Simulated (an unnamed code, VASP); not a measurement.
# Cross-check of AlCo between VASP and the unnamed code

Aim: how closely do two programs agree when they are given the same cell, functional and k mesh? The cell is taken from a series of runs on this material, whose earlier steps may have relaxed, scaled, displaced or heated it; both programs get it as it stands.

Method: plane waves, with VASP 6.6.1 beside it; LDA, in the unnamed code.

**1. Set-up**

Symmetry: R-3m, No. 166, trigonal system. The conventional cell has a = 3.832 Å, b = 3.832 Å, c = 4.922 Å, α = 90.00°, β = 90.00°, γ = 120.00°. Nearest to Al lie 8 Co at 2.36 to 2.46 Å. Nearest to Co lie 8 Al at 2.36 to 2.46 Å. Farther neighbours are not listed.

**2. The unnamed code: zone-centre phonons, LDA**

The unnamed code runs on its PAW soft_1 files.

Second derivatives magnify differences that forces hide, and they need a tight electronic threshold.

Input file input.yaml:

```yaml
crystal:
  lattice:
    - [2.7536351743, 0.0441010066, 0.0441010066]
    - [0.0441010066, 2.7536351743, 0.0441010066]
    - [0.0441010066, 0.0441010066, 2.7536351743]
  atoms:
    - { symbol: Al, position: [0.0, 0.0, 0.0] }
    - { symbol: Co, position: [0.5, 0.5, 0.5] }
kpoints:
  mp_grid: { grid: [16, 16, 16] }
hamiltonian:
  xc: lda
  pseudopotentials: { kind: paw, paw: { folder: soft_1 }, xc_functional: pbe }
scf:
  occupations: { method: methfessel_paxton, width: 0.2 }
output:
  eigenvalues: true
phonons:
  method: dfpt
```

Run with:

```
$ dft run input.yaml --threads 4 --pin off --max-ram 10240MiB --backend cpu --events-out ev --progress --plain --runs-dir out
```

Numbers of over 12 decimals in the logs are rounded to 6 here.

What it wrote:

```text
Engine: dft, x86_64-unknown-linux-gnu
Pseudopotentials: kind: paw
Pseudopotential: Al, paw, valence charge 3, recommended cutoff 420 eV (normal), soft_1/Al.paw
Pseudopotential: Co, paw, valence charge 17, recommended cutoff 420 eV (normal), soft_1/Co.paw
Functional definition: SPW92
  exchange = slater_x
  correlation = pw_c
Crystal: 2 atoms, lattice volume = 20.864 Å³
Basis set: ecut = 420 eV, 419 PW (Γ), exchange–correlation on 40×40×40 points (8 copies of the dense FFT grid, shifted against one another)
Bands: 14, of which v1, the nominal top of the filled ones, is band 10 counted from 1 (9 counted from 0)
Symmetry: 12 space group operations
k-points: 1098 of 4096 (irreducible under 2 space group operations, time reversal used)
Non-local potential: Al, projectors of the file, l = 0: 2, l = 1: 2, l = 2: 1
Non-local potential: Co, projectors of the file, l = 0: 3, l = 1: 2, l = 2: 3, l = 3: 1
PAW form: soft (Blöchl's): semilocal exchange-correlation on the pseudo side does not see the compensation charge
PAW frozen core: Al, regenerated for the run's functional, and the local potential with it (the file was generated under x = pbe(κ = 0.804, μ = 0.219515), c = pbe(β = 0.066725))
PAW frozen core: Co, regenerated for the run's functional, and the local potential with it (the file was generated under x = pbe(κ = 0.804, μ = 0.219515), c = pbe(β = 0.066725))
PAW one-centre angular grid: Al, 110 points (default); XC on 64 Gauss nodes
PAW one-centre angular grid: Co, 590 points (default); XC on 64 Gauss nodes
Initial density: superposition of atomic densities (chi_scale 0.1, normalization cell, long waves kept (reshape's long-wave potential 0.00 eV rms))
Initial wavefunctions: pseudopotential atomic-orbital guess
Functional: x = slater, c = lda
SCF iter   1: F=—  HF=-5577.173885 eV  |F-HF|=—  |Δ(HF+E_count)|=         —  Δρ=6.40e-2  dr2=7.39e-1  ethr=3.10e-3  ⟨swp⟩=4.1  Hψ=70160  notcnv=0
preconditioner: auto → none  [metal: Δε(μ)=0.011 eV  Ē_g=9.238 eV  σ=0.200 eV  W_gap=0.05  n_scr=6 (ndim 8)  ℏωp=28.2 eV  f_vac=0.000  D(μ)=0.76/eV (n_scr^D=6)  sad-step TF]
SCF iter   2: F=—  HF=-5577.130937 eV  |F-HF|=—  |Δ(HF+E_count)|=   4.29e-2  S|Δr|=    0.00e0  Δρ=7.41e-2  dr2=1.00e0  ethr=3.10e-3  ⟨swp⟩=1.1  Hψ=24230  notcnv=0
SCF iter   3: F=—  HF=-5576.947175 eV  |F-HF|=—  |Δ(HF+E_count)|=   1.84e-1  S|Δr|=    0.00e0  Δρ=1.50e-2  dr2=3.70e-2  ethr=3.10e-3  ⟨swp⟩=2.1  Hψ=20241  notcnv=0
SCF iter   4: F=—  HF=-5576.939742 eV  |F-HF|=—  |Δ(HF+E_count)|=   7.43e-3  S|Δr|=    0.00e0  Δρ=8.72e-4  dr2=1.21e-4  ethr=1.85e-4  ⟨swp⟩=1.1  Hψ=23471  notcnv=0  defer=13
SCF iter   5: F=—  HF=-5576.939753 eV  |F-HF|=—  |Δ(HF+E_count)|=   1.13e-5  S|Δr|=    0.00e0  Δρ=1.29e-4  dr2=2.24e-6  ethr=6.03e-7  ⟨swp⟩=2.1  Hψ=19973  notcnv=0  defer=13
SCF iter   6: F=—  HF=-5576.939747 eV  |F-HF|=—  |Δ(HF+E_count)|=   5.35e-6  S|Δr|=    0.00e0  Δρ=1.63e-5  dr2=1.77e-8  ethr=1.12e-8  ⟨swp⟩=2.5  Hψ=20931  notcnv=0  defer=13
SCF iter   7: F=—  HF=-5576.939747 eV  |F-HF|=—  |Δ(HF+E_count)|=   1.15e-8  S|Δr|=    0.00e0  Δρ=2.28e-6  dr2=8.51e-10  ethr=8.87e-11  ⟨swp⟩=2.3  Hψ=26109  notcnv=0  defer=13
SCF iter   8: F=-5576.939747 eV  HF=-5576.939747 eV  |F-HF|=7.28e-12  |Δ(HF+E_count)|=  1.66e-10  S|Δr|=    0.00e0  Δρ=2.45e-7  dr2=9.27e-12  ethr=1.00e-12  ⟨swp⟩=4.5  Hψ=76972  notcnv=0
SCF 1 converged in 8 iterations: F = -5576.939747 eV  dr2 = 9.27e-12
  greatest PAW one-centre occupation: 1.002 electrons in one spin orbital (limit 2), on the Co atom at site 1 (counted from 0), in its partial waves of l = 1
DFPT response loops at Γ: preconditioner auto → Kerker (q_TF=auto, 2.709 Å⁻¹) (partly filled bands, converged f_vac=0.000); β = 1.00, the filter's whole step (`scf.mixing.beta` (0.50) is not read by the response loops under this deck's `scf.mixing.preconditioner`; to damp them name `kerker` or `kerker_dos`, under which they read `scf.mixing.beta`, and type it under 1.00, their step now; both keys bind the ground state too); Broyden in place of MSR1
SCF converged after 8 iterations
Stability not checked: this state was not tested for a lower state beside it, because cold or Methfessel-Paxton smearing, or corrected tetrahedra, fill the levels in a way that the test cannot read (fill_not_monotonic; see scf.lower_state_search)
Free energy (F): -5576.939747 eV
Harris-Foulkes:  -5576.939747 eV  (|F-HF|=7.28e-12)
Internal energy: -5576.941889 eV  (E = F + TS)
E sigma→0 (E₀):  -5576.940283 eV
Entropy (-TS):   0.002142 eV (1.071 meV/atom)
Fermi energy:    16.018217 eV
Step filling:    the computed levels leave a gap of 0.0000 eV = 0.0 smearing widths at the electron count; against every level under it full and every level over it empty, smearing changes F+E_penalty+E_count by +0.531 meV and its σ→0 estimate by -4.67e-3 meV
--- Per-component energies (eV) ---
  E_band       = -254.657596
  E_kinetic    = 326.757219
  E_local      = -3368.848688  (includes V_loc(G=0)·N_el)
  E_nonlocal   = 454.538551
  E_hartree    = 1528.110422
  E_xc         = -133.328487
  E_vxc        = -153.385450  (∫ρ·V_xc dr)
  E_paw        = -1959.450064  (= ΣΔE_a)
  E_vpaw       = -569.940270  (= ΣTr[D̂ρ^β])
  E_aug_tail   = -0.000031  (compensation charges beyond the density's cutoff)
  E_ewald      = -2425.194778
  E_core_change = 0.473968  (= ΣΔE_core)
  E_smearing   = 0.002142  (= −TS)
  E_closure    = 0.000000  (closes the sum)
  Σ components = -5576.939747   (vs F -5576.939747, Δ=0.00e0)
--- Band table (eV; the first three rows and the last of 1098) ---
  k-point 0: bands = [... 6 lower, 12.5040, 15.0028, 15.0028, 15.1583, 22.4121, 22.4121, 22.6615, 25.2336]
  k-point 1: bands = [... 6 lower, 12.5276, 14.9554, 14.9878, 15.1336, 21.6905, 22.5239, 22.6978, 25.2149]
  k-point 2: bands = [... 6 lower, 12.5958, 14.8252, 14.9077, 15.1052, 20.3030, 22.8464, 23.0044, 25.1605]
  k-point 1097: bands = [... 6 lower, 11.6333, 15.7394, 15.7394, 17.8062, 18.6646, 18.6646, 21.1326, 21.5519]
--- Phonons (Γ-DFPT): 2 representative perturbations + reference, on 1098 of 4096 k-points (Σ response iterations 6) ---
  k mesh reduced under 2 symmetry operations, with k and −k counted as one. Each operation leaves every solved perturbation unchanged. A smaller set is not used because it would not reduce the number of displacements times k-points to solve
  ASR residual: 6.905e-5 → 0.000e0 eV/Å²; symmetrization residual: 4.588e-7 eV/Å²
  ASR residual per site (eV/Å²): 8.58e-6 6.91e-5
  Γ frequencies (cm⁻¹): 0.00 0.00 0.00 327.60 396.82 396.82
  non-analytic LO–TO correction: not included (Born effective charges unavailable; polar crystals: no LO–TO splitting at Γ)
```

Run time: 76 s. Hardware: 4 threads of AMD EPYC (Zen 3), shared host; peak memory 1.2 GiB.

The column dr2 measures how far the density is from self-consistency, as an energy; F and HF (Harris–Foulkes) agree once it is small.

**3. VASP: zone-centre phonons, LDA**

The same cell, functional (in two slightly different forms), mesh and smearing now go to VASP, with its own data sets.

Lines of VASP's logs that name or quote its potential files are left out.

Input file INCAR:

```
SYSTEM = AlCo
PREC = Accurate
ENCUT = 600
EDIFF = 1E-08
NELM = 120
ISMEAR = 1
SIGMA = 0.2
LREAL = .FALSE.
ALGO = Normal
GGA = CA
NBANDS = 12
LASPH = .TRUE.
LORBIT = 11
LWAVE = .FALSE.
LCHARG = .FALSE.
ISIF = 2
IBRION = 8
GGA_COMPAT = .FALSE.
KPAR = 2
```

Input file POSCAR:

```
AlCo
1.0
    2.7536351743      0.0441010066      0.0441010066
    0.0441010066      2.7536351743      0.0441010066
    0.0441010066      0.0441010066      2.7536351743
Al Co
1 1
Direct
    0.0000000000      0.0000000000      0.0000000000
    0.5000000000      0.5000000000      0.5000000000
```

Input file KPOINTS:

```
Automatic mesh
0
Gamma
16 16 16
0 0 0
```

The projector-augmented-wave data sets are Al and Co (LDA family, release 64).

Run with:

```
$ mpirun -np 2 vasp_std
```

What it wrote:

```text
[banner, memory and clock lines left out]
running    2 mpi-ranks, on    1 nodes
 distrk:  each k-point on    1 cores,    2 groups
 distr:  one band on    1 cores,    1 groups

 POSCAR found type information on POSCAR AlCo
 POSCAR found :  2 types and       2 ions
 LDA part: xc-table for (Slater(with rela. corr.)+CA(PZ))
 , standard interpolation
 POSCAR, INCAR and KPOINTS ok, starting setup
 FFT: planning ... GRIDC
 FFT: planning ... GRID_SOFT
 FFT: planning ... GRID
 WAVECAR not read
 entering main loop
       N       E                     dE             d eps       ncg     rms          rms(c)
DAV:   1     0.403469234849E+02    0.40347E+02   -0.60197E+03 10168   0.123E+03
DAV:   2    -0.134865198993E+02   -0.53833E+02   -0.49622E+02 10256   0.197E+02
DAV:   3    -0.152863422699E+02   -0.17998E+01   -0.17829E+01 11884   0.425E+01
DAV:   4    -0.153121346774E+02   -0.25792E-01   -0.25783E-01 11256   0.457E+00
DAV:   5    -0.153129029388E+02   -0.76826E-03   -0.76824E-03 12168   0.869E-01    0.132E+01
DAV:   6    -0.171937127435E+02   -0.18808E+01   -0.52162E+01 11200   0.104E+02    0.153E+01
DAV:   7    -0.137060752253E+02    0.34876E+01   -0.24357E+01 11272   0.662E+01    0.211E+00
DAV:   8    -0.136593215438E+02    0.46754E-01   -0.18043E-01 11020   0.360E+00    0.111E+00
DAV:   9    -0.136447743005E+02    0.14547E-01   -0.21542E-02 14160   0.190E+00    0.279E-01
DAV:  10    -0.136443570530E+02    0.41725E-03   -0.34411E-04 11488   0.161E-01    0.143E-01
DAV:  11    -0.136443398203E+02    0.17233E-04   -0.15928E-05 12396   0.327E-02    0.102E-02
DAV:  12    -0.136443391411E+02    0.67923E-06   -0.13798E-06 13208   0.134E-02    0.709E-03
DAV:  13    -0.136443391080E+02    0.33004E-07   -0.13333E-07 11428   0.319E-03    0.936E-04
DAV:  14    -0.136443391074E+02    0.67416E-09   -0.47831E-09  6800   0.718E-04
   1 F= -.13644339E+02 E0= -.13645047E+02  d E =0.212233E-02
 Linear response reoptimize wavefunctions to high precision
DAV:   1    -0.136443391072E+02    0.17508E-09   -0.11352E-09  8224   0.357E-04
DAV:   2    -0.136443391072E+02   -0.11710E-10   -0.12658E-10  5796   0.116E-04
 Linear response DOF=           2
 Linear response progress:
  Degree of freedom:   1/  2
       N       E                     dE             d eps       ncg     rms          rms(c)
RMM:   1    -0.624352716744E-02   -0.62435E-02    0.50480E-04 58467   0.668E-01
RMM:   2    -0.588631313774E-02    0.35721E-03   -0.69850E-05 38665   0.239E-01    0.640E-02
RMM:   3    -0.586194423612E-02    0.24369E-04   -0.12418E-04 42933   0.899E-02    0.311E-02
RMM:   4    -0.593713810465E-02   -0.75194E-04   -0.49629E-05 42618   0.535E-02    0.590E-03
RMM:   5    -0.594384450459E-02   -0.67064E-05   -0.39270E-06 44348   0.134E-02    0.222E-03
RMM:   6    -0.594520419350E-02   -0.13597E-05   -0.17636E-07 45315   0.298E-03    0.726E-04
RMM:   7    -0.594530110398E-02   -0.96910E-07   -0.14740E-08 42853   0.127E-03    0.600E-04
RMM:   8    -0.594542660506E-02   -0.12550E-06   -0.35459E-09 45252   0.510E-04    0.287E-04
RMM:   9    -0.594550792444E-02   -0.81319E-07   -0.18883E-10 48338   0.160E-04    0.633E-05
RMM:  10    -0.594551705159E-02   -0.91271E-08   -0.84841E-11 48448   0.451E-05    0.257E-05
 first order change of Fermi-energy  -0.37091E-04
 force on displaced ion       1 direction 1 :  -9.696   1.149   1.149
 Linear response progress:
  Degree of freedom:   2/  2
       N       E                     dE             d eps       ncg     rms          rms(c)
RMM:   1    -0.169691176911E+00   -0.16969E+00   -0.10381E-01 39112   0.264E+00
RMM:   2    -0.169456137473E+00    0.23504E-03   -0.29303E-03 39777   0.576E-01    0.169E-01
RMM:   3    -0.169387079649E+00    0.69058E-04   -0.20985E-04 41776   0.121E-01    0.101E-01
RMM:   4    -0.169757360224E+00   -0.37028E-03   -0.20764E-04 44798   0.108E-01    0.701E-03
RMM:   5    -0.169729412477E+00    0.27948E-04   -0.58017E-06 46412   0.240E-02    0.476E-03
RMM:   6    -0.169717239236E+00    0.12173E-04   -0.37759E-07 42125   0.706E-03    0.340E-03
RMM:   7    -0.169700708171E+00    0.16531E-04   -0.94885E-08 40072   0.453E-03    0.378E-04
RMM:   8    -0.169696575516E+00    0.41327E-05   -0.21679E-08 48711   0.119E-03    0.802E-05
RMM:   9    -0.169696452444E+00    0.12307E-06   -0.18657E-09 49255   0.320E-04    0.315E-05
RMM:  10    -0.169696568788E+00   -0.11634E-06   -0.38732E-10 50665   0.972E-05    0.187E-05
RMM:  11    -0.169696569042E+00   -0.25415E-09   -0.20818E-10 49170   0.405E-05    0.254E-06
 first order change of Fermi-energy  -0.87354E-03
 force on displaced ion       2 direction 1 :  -9.701   1.149   1.149
 Linear response finished
```

From OUTCAR (step 3):

```text
ion  position               nearest neighbor table
   1  0.000  0.000  0.000-   2 2.36   2 2.36   2 2.36   2 2.36   2 2.36   2 2.36   2 2.46   2 2.46

  LATTYP: Found a trigonal (rhomboedric) cell.
 ALAT       =     2.7543413860
 COS(alpha) =     0.0322710612

 Subroutine GETGRP returns: Found 12 space group operations
 (whereof 12 operations were pure point group operations)

The static configuration has the point symmetry D_3d.

 Found    417 irreducible k-points:

   k-points           NKPTS =    417   k-points in BZ     NKDIM =    417   number of bands    NBANDS=     12

   dimension x,y,z NGX =    24 NGY =   24 NGZ =   24
   dimension x,y,z NGXF=    48 NGYF=   48 NGZF=   48

   ENCUT  =  600.0 eV  44.10 Ry    6.64 a.u.   5.50  5.50  5.50*2*pi/ulx,y,z

   NELECT =      12.0000    total number of electrons

 k-points in reciprocal lattice and weights: Automatic mesh
   0.00000000  0.00000000  0.00000000       0.000
   0.06250000  0.00000000  0.00000000       0.001
   0.12500000  0.00000000  0.00000000       0.001
   0.18750000  0.00000000  0.00000000       0.001
   0.25000000  0.00000000  0.00000000       0.001
   0.31250000  0.00000000  0.00000000       0.001
   0.37500000  0.00000000  0.00000000       0.001
   0.43750000  0.00000000  0.00000000       0.001
   0.50000000  0.00000000  0.00000000       0.001
[...]
-0.43750000  0.50000000  0.43750000       0.001
   0.50000000  0.50000000  0.50000000       0.000

 average (electrostatic) potential at core
       1 -65.9274       2 -76.4087

  Total        1.4185230      1.4185230      1.4185230     -0.6823463     -0.6823463     -0.6823463
  in kB      108.9327585    108.9327585    108.9327585    -52.3994796    -52.3994796    -52.3994796
  external PRESSURE =     108.9327585 kB  Pullay stress =       0.0000000 kB

  energy-cutoff  :      600.00
  volume of cell :       20.86
      direct lattice vectors                 reciprocal lattice vectors
     2.753635174  0.044101007  0.044101007     0.363339768 -0.005727363 -0.005727363
     0.044101007  2.753635174  0.044101007    -0.005727363  0.363339768 -0.005727363
     0.044101007  0.044101007  2.753635174    -0.005727363 -0.005727363  0.363339768

 POSITION                                       TOTAL-FORCE (eV/Angst)
 -----------------------------------------------------------------------------------
      0.00000      0.00000      0.00000        -0.000000      0.000000      0.000000
      1.42092      1.42092      1.42092         0.000000     -0.000000      0.000000
 -----------------------------------------------------------------------------------
    total drift:                                0.000000     -0.000000     -0.000000

 Eigenvectors and eigenvalues of the dynamical matrix
 ----------------------------------------------------

   1 f  =   11.968241 THz    75.198674 2PiTHz  399.217536 cm-1    49.496644 meV
             X         Y         Z           dx          dy          dz
      0.000000  0.000000  0.000000     0.638486   -0.512074   -0.126412
      1.420919  1.420919  1.420919    -0.432107    0.346555    0.085552

   2 f  =   11.968241 THz    75.198674 2PiTHz  399.217536 cm-1    49.496644 meV
             X         Y         Z           dx          dy          dz
      0.000000  0.000000  0.000000     0.222662    0.441614   -0.664276
      1.420919  1.420919  1.420919    -0.150690   -0.298870    0.449561

   3 f  =    9.884564 THz    62.106544 2PiTHz  329.713550 cm-1    40.879252 meV
             X         Y         Z           dx          dy          dz
      0.000000  0.000000  0.000000     0.478120    0.478120    0.478120
      1.420919  1.420919  1.420919    -0.323627   -0.323627   -0.323627

   4 f/i=    0.001151 THz     0.007232 2PiTHz    0.038395 cm-1     0.004760 meV
             X         Y         Z           dx          dy          dz
      0.000000  0.000000  0.000000    -0.057601    0.421966   -0.364366
      1.420919  1.420919  1.420919    -0.085112    0.623502   -0.538391

   5 f/i=    0.001151 THz     0.007232 2PiTHz    0.038395 cm-1     0.004760 meV
             X         Y         Z           dx          dy          dz
      0.000000  0.000000  0.000000     0.453989   -0.177111   -0.276878
      1.420919  1.420919  1.420919     0.670819   -0.261701   -0.409118

   6 f/i=    0.001676 THz     0.010530 2PiTHz    0.055900 cm-1     0.006931 meV
             X         Y         Z           dx          dy          dz
      0.000000  0.000000  0.000000     0.323627    0.323627    0.323627
      1.420919  1.420919  1.420919     0.478120    0.478120    0.478120

 ELASTIC MODULI CONTR FROM IONIC RELAXATION (kBar)
 Direction    XX          YY          ZZ          XY          YZ          ZX
 --------------------------------------------------------------------------------
 XX           0.0000      0.0000      0.0000      0.0000      0.0000      0.0000
 YY           0.0000      0.0000      0.0000      0.0000      0.0000      0.0000
 ZZ           0.0000      0.0000      0.0000      0.0000      0.0000      0.0000
 XY           0.0000      0.0000      0.0000      0.0000      0.0000      0.0000
 YZ           0.0000      0.0000      0.0000      0.0000      0.0000      0.0000
 ZX           0.0000      0.0000      0.0000      0.0000      0.0000      0.0000
 --------------------------------------------------------------------------------
```

This run has no spin polarisation, so a moment on Co, if there is one, isn't seen.

**4. Differences**

Known differences besides the potentials themselves: the two LDA forms differ slightly; the data sets hold 20 valence electrons in the unnamed code (on its PAW soft_1 files) and 12 in VASP; the cutoff is 420 eV in the unnamed code and 600 eV in VASP; VASP's log shows a relativistic correction to its local exchange, the unnamed code's none. Total energies have different zeros and are not compared.

Compared:

```
                  quantity  unnamed  VASP  difference
     optical mode 1 (cm⁻¹)   327.6  329.7     -0.64 %
optical mode 2 to 3 (cm⁻¹)   396.8  399.2     -0.60 %
```

Modes are paired by rising frequency, not by their patterns, so a pair may set unlike modes beside each other; they are those without the splitting of longitudinal modes.

**5. Outcome**

* r.m.s. difference of the optical zone-centre modes, each program's sorted by frequency (zone-centre phonons, LDA): 2.3 cm⁻¹
* difference in optical mode 1 (zone-centre phonons, LDA): -0.6 %

What this shows: The r.m.s. difference of the optical zone-centre modes, each program's sorted by frequency is 2.3 cm⁻¹ (zone-centre phonons, LDA). The data sets hold unlike numbers of valence electrons (20 in the unnamed code and 12 in VASP), so part of the differences may come from the potentials. Among the rows given in per cent, the largest difference of the zone-centre phonons, LDA pair is in optical mode 1, -0.6 %. Such differences can come from data sets, numerical settings and the points named under the comparisons, not from the functional's error against experiment.

[Lines on the potential files, build, host, timing and source positions are cut from VASP's logs without a mark.]

[Logs are printed without paths, hosts, clocks, repeated set-up lines and the standing remarks that a program may print on its own settings, such as how far it seeks lower states.]

[Hosts, paths, dates, database ids (printed as entryN), source tags and the programs' standing remarks are cut or masked in the printed files.]

[VASP runs that did not converge can be left out without a line of their own.]
